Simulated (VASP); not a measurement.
# InP (P1) in VASP: a series of runs

InP is run at these levels: PBEsol; tasks: single point.

Everything below comes from runs of VASP 6.6.1. Logs are shortened: lines on timing, memory, paths and dates and some standing lists are left out, and cuts for length are marked.

**1. The cell of the first run**

The typed cell holds 16 atoms: a = 8.075 Å, b = 8.075 Å, c = 8.075 Å, α = 60.00°, β = 60.00°, γ = 60.00°.

**2. Single point, PBEsol (dynamics (nvt langevin) at 200 K, volume x 1.0, from the last frame before)**

The input, INCAR:

```
PREC = Accurate
ENCUT = 520
EDIFF = 1E-6
ISMEAR = -1
SIGMA = 0.05
LREAL = Auto
LASPH = T
NELM = 80
ALGO = Normal
ISIF = 2
LWAVE = F
LCHARG = F
GGA = PS
NBANDS = 86
```

The input, KPOINTS:

```
Automatic mesh
0
Gamma
  2 2 2
  0.5 0.5 0.5
```

The input, POSCAR:

```
InP
1.0
    0.0000000000      5.7100000000     -5.7100000000
   -5.7100000000      0.0000000000     -5.7100000000
   -5.7100000000      5.7100000000      0.0000000000
In P
8 8
Direct
    0.4895167250      0.5024487741     -0.0085528021
    0.0016160245      0.5065718914     -0.0241216287
    0.4968521016      0.0079999124      0.0126389667
    0.0091305604      0.0035699650     -0.0046475482
    0.4917383538      0.5023672504      0.5014679510
   -0.0016893170      0.5001767075      0.5019894921
    0.5069705779      0.0113676007      0.4981374781
   -0.0024229422      0.0068352014      0.4983267951
    0.7491015762      0.6991775832      0.2554852890
    0.2408915937      0.7478283713      0.2568943958
    0.7695091944      0.2567352890      0.2043521016
    0.2583950963      0.2289807356      0.2669556918
    0.7369844133      0.7819362522      0.7131782837
    0.2101131349      0.7511591944      0.7840513135
    0.7534427320      0.2616686515      0.7363873905
    0.2453443958      0.2745902802      0.7223573555
```

Potentials or basis: VASP PAW PBE potentials, release 64 (In_d, P).

Started as:

```bash
cat potpaw_PBE.64/In_d/POTCAR potpaw_PBE.64/P/POTCAR > POTCAR
mpirun -np 1 vasp_std > vasp.out
```

OUTCAR:

```text
PREC = Accurate
   ENCUT = 520
   EDIFF = 1E-6
   ISMEAR = -1
   LREAL = Auto
   LASPH = T
   NELM = 80
   ISIF = 2
   GGA = PS

 ion  position               nearest neighbor table
   1  0.490  0.502  0.991-  14 2.80  11 2.83  15 2.83  12 2.89  10 2.92  13 3.01   3 3.88   5 3.95
                             4 3.97   2 3.99
   2  0.002  0.507  0.976-  14 2.61   9 2.72  11 2.75  16 2.77  13 3.01  12 3.13   6 3.87   5 3.90
                             8 3.95   4 3.96   1 3.99   3 4.02
   3  0.497  0.008  0.013-  12 2.72   9 2.87  15 2.92  10 2.95  13 3.02  16 3.10   1 3.88   7 3.98
                             8 3.98   5 4.02   2 4.02
   4  0.009  0.004  0.995-  11 2.65  14 2.66  10 2.82  16 2.90  15 2.94   9 3.23   2 3.96   1 3.97
                             6 4.00   7 4.02
   5  0.492  0.502  0.501-   9 2.61  16 2.71  10 2.83  15 2.84  14 3.04  11 3.11   2 3.90   7 3.92
                             1 3.95   6 3.99   3 4.02
   6  0.998  0.500  0.502-  16 2.67  15 2.76  10 2.80  13 2.83   9 2.86  12 2.89   2 3.87   5 3.99
                             4 4.00   8 4.00
   7  0.507  0.011  0.498-  13 2.54  12 2.75  16 2.79  11 2.92  14 3.18   9 3.19   5 3.92   8 3.94
                             3 3.98   4 4.02
   8  0.998  0.007  0.498-  12 2.76  13 2.79  15 2.82  10 2.86  14 2.86  11 2.99   7 3.94   2 3.95
                             3 3.98   6 4.00
   9  0.749  0.699  0.255-   5 2.61   2 2.72   6 2.86   3 2.87   7 3.19   4 3.23
  10  0.241  0.748  0.257-   6 2.80   4 2.82   5 2.83   8 2.86   1 2.92   3 2.95
  11  0.770  0.257  0.204-   4 2.65   2 2.75   1 2.83   7 2.92   8 2.99   5 3.11
  12  0.258  0.229  0.267-   3 2.72   7 2.75   8 2.76   1 2.89   6 2.89   2 3.13
  13  0.737  0.782  0.713-   7 2.54   8 2.79   6 2.83   2 3.01   1 3.01   3 3.02
  14  0.210  0.751  0.784-   2 2.61   4 2.66   1 2.80   8 2.86   5 3.04   7 3.18
  15  0.753  0.262  0.736-   6 2.76   8 2.82   1 2.83   5 2.84   3 2.92   4 2.94
  16  0.245  0.275  0.722-   6 2.67   5 2.71   2 2.77   7 2.79   4 2.90   3 3.10

  LATTYP: Found a face centered cubic cell.
 ALAT       =    11.4200000000

  Lattice vectors:

 A1 = (   0.0000000000,   5.7100000000,  -5.7100000000)
 A2 = (  -5.7100000000,   0.0000000000,  -5.7100000000)
 A3 = (  -5.7100000000,   5.7100000000,   0.0000000000)

Analysis of symmetry for initial positions (statically):
=====================================================================
 Subroutine PRICEL returns:
 Original cell was already a primitive cell.

 Routine SETGRP: Setting up the symmetry group for a
 face centered cubic supercell.

 Subroutine GETGRP returns: Found  1 space group operations
 (whereof  1 operations were pure point group operations)
 out of a pool of 48 trial point group operations.

The static configuration has the point symmetry C_1 .

Analysis of symmetry for dynamics (positions and initial velocities):
=====================================================================
 Subroutine PRICEL returns:
[... 141 lines left out ...]
   EMIN   =  10.00;   EMAX   =-10.00  energy-range for DOS
   EFERMI =   0.00;   METHOD = LEGACY
   ISMEAR =    -1;   SIGMA  =   0.05  broadening in eV -4-tet -1-fermi 0-gaus
   EFERMI_NEDOS =   21; number of points for ismear=-14 and -15
   IALGO  =     38    algorithm
   IMIX   =      4    mixing-type and parameters
     AMIX     =   0.40;   BMIX     =  1.00
     AMIX_MAG =   1.60;   BMIX_MAG =  1.00
  volume/ion in A,a.u.               =      23.27       157.04
  Fermi-wavevector in a.u.,A,eV,Ry     =   1.192750  2.253971 19.356375  1.422653
  Thomas-Fermi vector in A             =   2.328781
   LORBIT       =      0    0 simple, 1 ext, 2 COOP (PROOUT), +10 PAW based schemes
   GGA     = PS    functional components
   LHFCALC =     F    Hartree Fock is set to
   AEXX    =    0.0000 exact exchange contribution
   IVDW    =     0    specifies the selected vdW correction
   LEPSILON=     F    determine dielectric tensor
   LRPA    =     F    only Hartree local field effects (RPA)
 non-spin polarized calculation
  energy-cutoff  :      520.00
  volume of cell :      372.34
 maximum number of plane-waves:     10036
   NGX = 29   NGY = 29   NGZ = 29

 number of electron     143.9999997 magnetization

 Free energy of the ion-electron system (eV)
  ---------------------------------------------------
  ext. energy  EPLUGINS =         0.00000000
  ---------------------------------------------------
  free energy    TOTEN  =       -69.04309130 eV

  energy without entropy =      -68.99627011  energy(sigma->0) =      -69.01968071

 E-fermi :   5.9792     XC(G=0): -10.1211

 val. band max:        5.9302673139   @ k =   0.2500  -0.2500   0.2500
 cond. band min:       6.0054630407   @ k =  -0.2500   0.5000   0.5000
 fundamental gap:      0.0751957269
 Fermi energy:         5.9792291426

 k-point     1 :       0.2500    0.2500    0.2500
  band No.  band energies     occupation
      1      -8.4701      2.00000
      2      -8.4577      2.00000
      3      -8.3887      2.00000
      4      -8.3437      2.00000
      5      -8.3296      2.00000
      6      -8.2960      2.00000
[... 1381 lines left out ...]
     83       9.6934      0.00000
     84       9.7621      0.00000
 [bands above 84 left out]

------------------------ aborting loop because EDIFF is reached ----------------------------------------

  FORCE on cell =-STRESS in cart. coord.  units (eV):
  Direction    XX          YY          ZZ          XY          YZ          ZX
  --------------------------------------------------------------------------------------
  -------------------------------------------------------------------------------------
  Total      -16.1673380    -16.4145493    -15.6952386     -0.0814157      0.6998535     -0.1765420
  in kB      -69.5682020    -70.6319546    -67.5367541     -0.3503323      3.0114758     -0.7596618
  external PRESSURE =     -69.2456369 kB  Pullay stress =       0.0000000 kB

 VOLUME and BASIS-vectors are now :
 -----------------------------------------------------------------------------
  energy-cutoff  :      520.00
  volume of cell :      372.34
      direct lattice vectors                 reciprocal lattice vectors
     0.000000000  5.710000000 -5.710000000     0.087565674  0.087565674 -0.087565674
    -5.710000000  0.000000000 -5.710000000    -0.087565674 -0.087565674 -0.087565674
    -5.710000000  5.710000000  0.000000000    -0.087565674  0.087565674  0.087565674

 POSITION                                       TOTAL-FORCE (eV/Angst)
 -----------------------------------------------------------------------------------
     -8.53015      8.45630     -5.66412        -0.143867      0.165464     -0.126565
     -8.46479      5.58149     -2.90175        -0.143358      0.071363      0.468989
     -0.11785      2.90919     -2.88270         0.370345      0.090229      0.060668
     -5.70385      5.73560     -0.07252         0.006097     -0.022147      0.103606
     -5.73190      5.67121     -5.67634         0.063769      0.026081      0.076402
     -5.72237      8.56671     -8.55636        -0.045519     -0.408189     -0.111080
[... 8 lines left out ...]
     -5.69890      8.50693     -5.79629        -0.021434     -0.068282      0.372709
     -5.69257      5.52558     -2.96883        -0.220868      0.478089     -0.140351
 -----------------------------------------------------------------------------------
    total drift:                                0.004308     -0.008942     -0.028883

  FREE ENERGIE OF THE ION-ELECTRON SYSTEM (eV)
  ---------------------------------------------------
  free  energy   TOTEN  =       -69.0430913048 eV

  energy  without entropy=      -68.9962701140  energy(sigma->0) =      -69.01968071
```

OSZICAR:

```text
N       E                     dE             d eps       ncg     rms          rms(c)
DAV:   1     0.159029162190E+04    0.15903E+04   -0.62133E+04  2752   0.198E+03
DAV:   2     0.206384184306E+03   -0.13839E+04   -0.13517E+04  2752   0.547E+02
DAV:   3    -0.476530202290E+02   -0.25404E+03   -0.24128E+03  3074   0.230E+02
DAV:   4    -0.705373609706E+02   -0.22884E+02   -0.22255E+02  3504   0.643E+01
DAV:   5    -0.712999191296E+02   -0.76256E+00   -0.75887E+00  3976   0.117E+01    0.133E+01
DAV:   6    -0.691040097583E+02    0.21959E+01   -0.54151E+00  3640   0.176E+01    0.637E+00
DAV:   7    -0.690661747371E+02    0.37835E-01   -0.13962E+00  3938   0.536E+00    0.255E+00
DAV:   8    -0.690459500641E+02    0.20225E-01   -0.17085E-01  3688   0.325E+00    0.131E+00
DAV:   9    -0.690430242607E+02    0.29258E-02   -0.17475E-02  4036   0.103E+00    0.483E-01
DAV:  10    -0.690430373208E+02   -0.13060E-04   -0.25361E-03  3408   0.283E-01    0.196E-01
DAV:  11    -0.690430890064E+02   -0.51686E-04   -0.35720E-04  4040   0.110E-01    0.704E-02
DAV:  12    -0.690430907944E+02   -0.17879E-05   -0.95885E-05  3704   0.618E-02    0.283E-02
DAV:  13    -0.690430911684E+02   -0.37408E-06   -0.10699E-05  2888   0.184E-02    0.156E-02
DAV:  14    -0.690430913048E+02   -0.13640E-06   -0.30298E-06  2248   0.124E-02
   1 F= -.69043091E+02 E0= -.69019681E+02  d E =-.468212E-01
```

stdout:

```text
POSCAR found type information on POSCAR InP
 POSCAR found :  2 types and      16 ions
 scaLAPACK will be used
 -----------------------------------------------------------------------------
|                                                                             |
|                                                                             |
|     You enforced a specific xc type in the INCAR file but a different       |
|     I HOPE YOU KNOW WHAT YOU ARE DOING!                                     |
|                                                                             |
 -----------------------------------------------------------------------------

 LDA part: xc-table for (Slater+PW92), standard interpolation
 POSCAR, INCAR and KPOINTS ok, starting setup
 FFT: planning ... GRIDC
 FFT: planning ... GRID_SOFT
 FFT: planning ... GRID
 WAVECAR not read
 entering main loop
```

Run time: 13 min. Hardware: 1 thread of Intel Xeon Platinum 8488C (Sapphire Rapids), shared host; peak memory 0.65 GiB.

Results:

```
Free energy            : -69.0431 eV
Pressure               : -6.9 GPa
Largest force          : 0.722 eV/Å
Band gap on the k mesh : zero (band 72 reaches 6.07 eV, above the bottom of band 73 at 5.76 eV)
```

Forces in eV/Å, atoms in the order of the input:
```
In  -0.144  0.165 -0.127
In  -0.143  0.071  0.469
In   0.370  0.090  0.061
In   0.006 -0.022  0.104
In   0.064  0.026  0.076
In  -0.046 -0.408 -0.111
In   0.172 -0.701 -0.033
In   0.057 -0.141  0.047
P   -0.240 -0.149 -0.295
P    0.126 -0.104 -0.145
P    0.006  0.054  0.012
P    0.064  0.239 -0.107
P   -0.162  0.416  0.191
P    0.112  0.054 -0.374
P   -0.021 -0.068  0.373
P   -0.221  0.478 -0.140
```

Levels at points of the mesh, in eV from the Fermi level:
| k point | band 68 | band 69 | band 70 | band 71 | band 72 | band 73 | band 74 | band 75 | band 76 | band 77 |
| --- | --- | --- | --- | --- | --- | --- | --- | --- | --- | --- |
| (0.25, 0.25, 0.25) | -0.85 | -0.61 | -0.44 | -0.35 | -0.28 | -0.20 | 0.08 | 0.25 | 1.23 | 1.79 |

Caveat: the k points lie up to 0.48 Å⁻¹ apart; the PAW data sets were made with another functional, which shifts forces and pressure a little; spin-orbit coupling is left out, which moves the levels of the heavy elements.

[end of part 1 of 2]
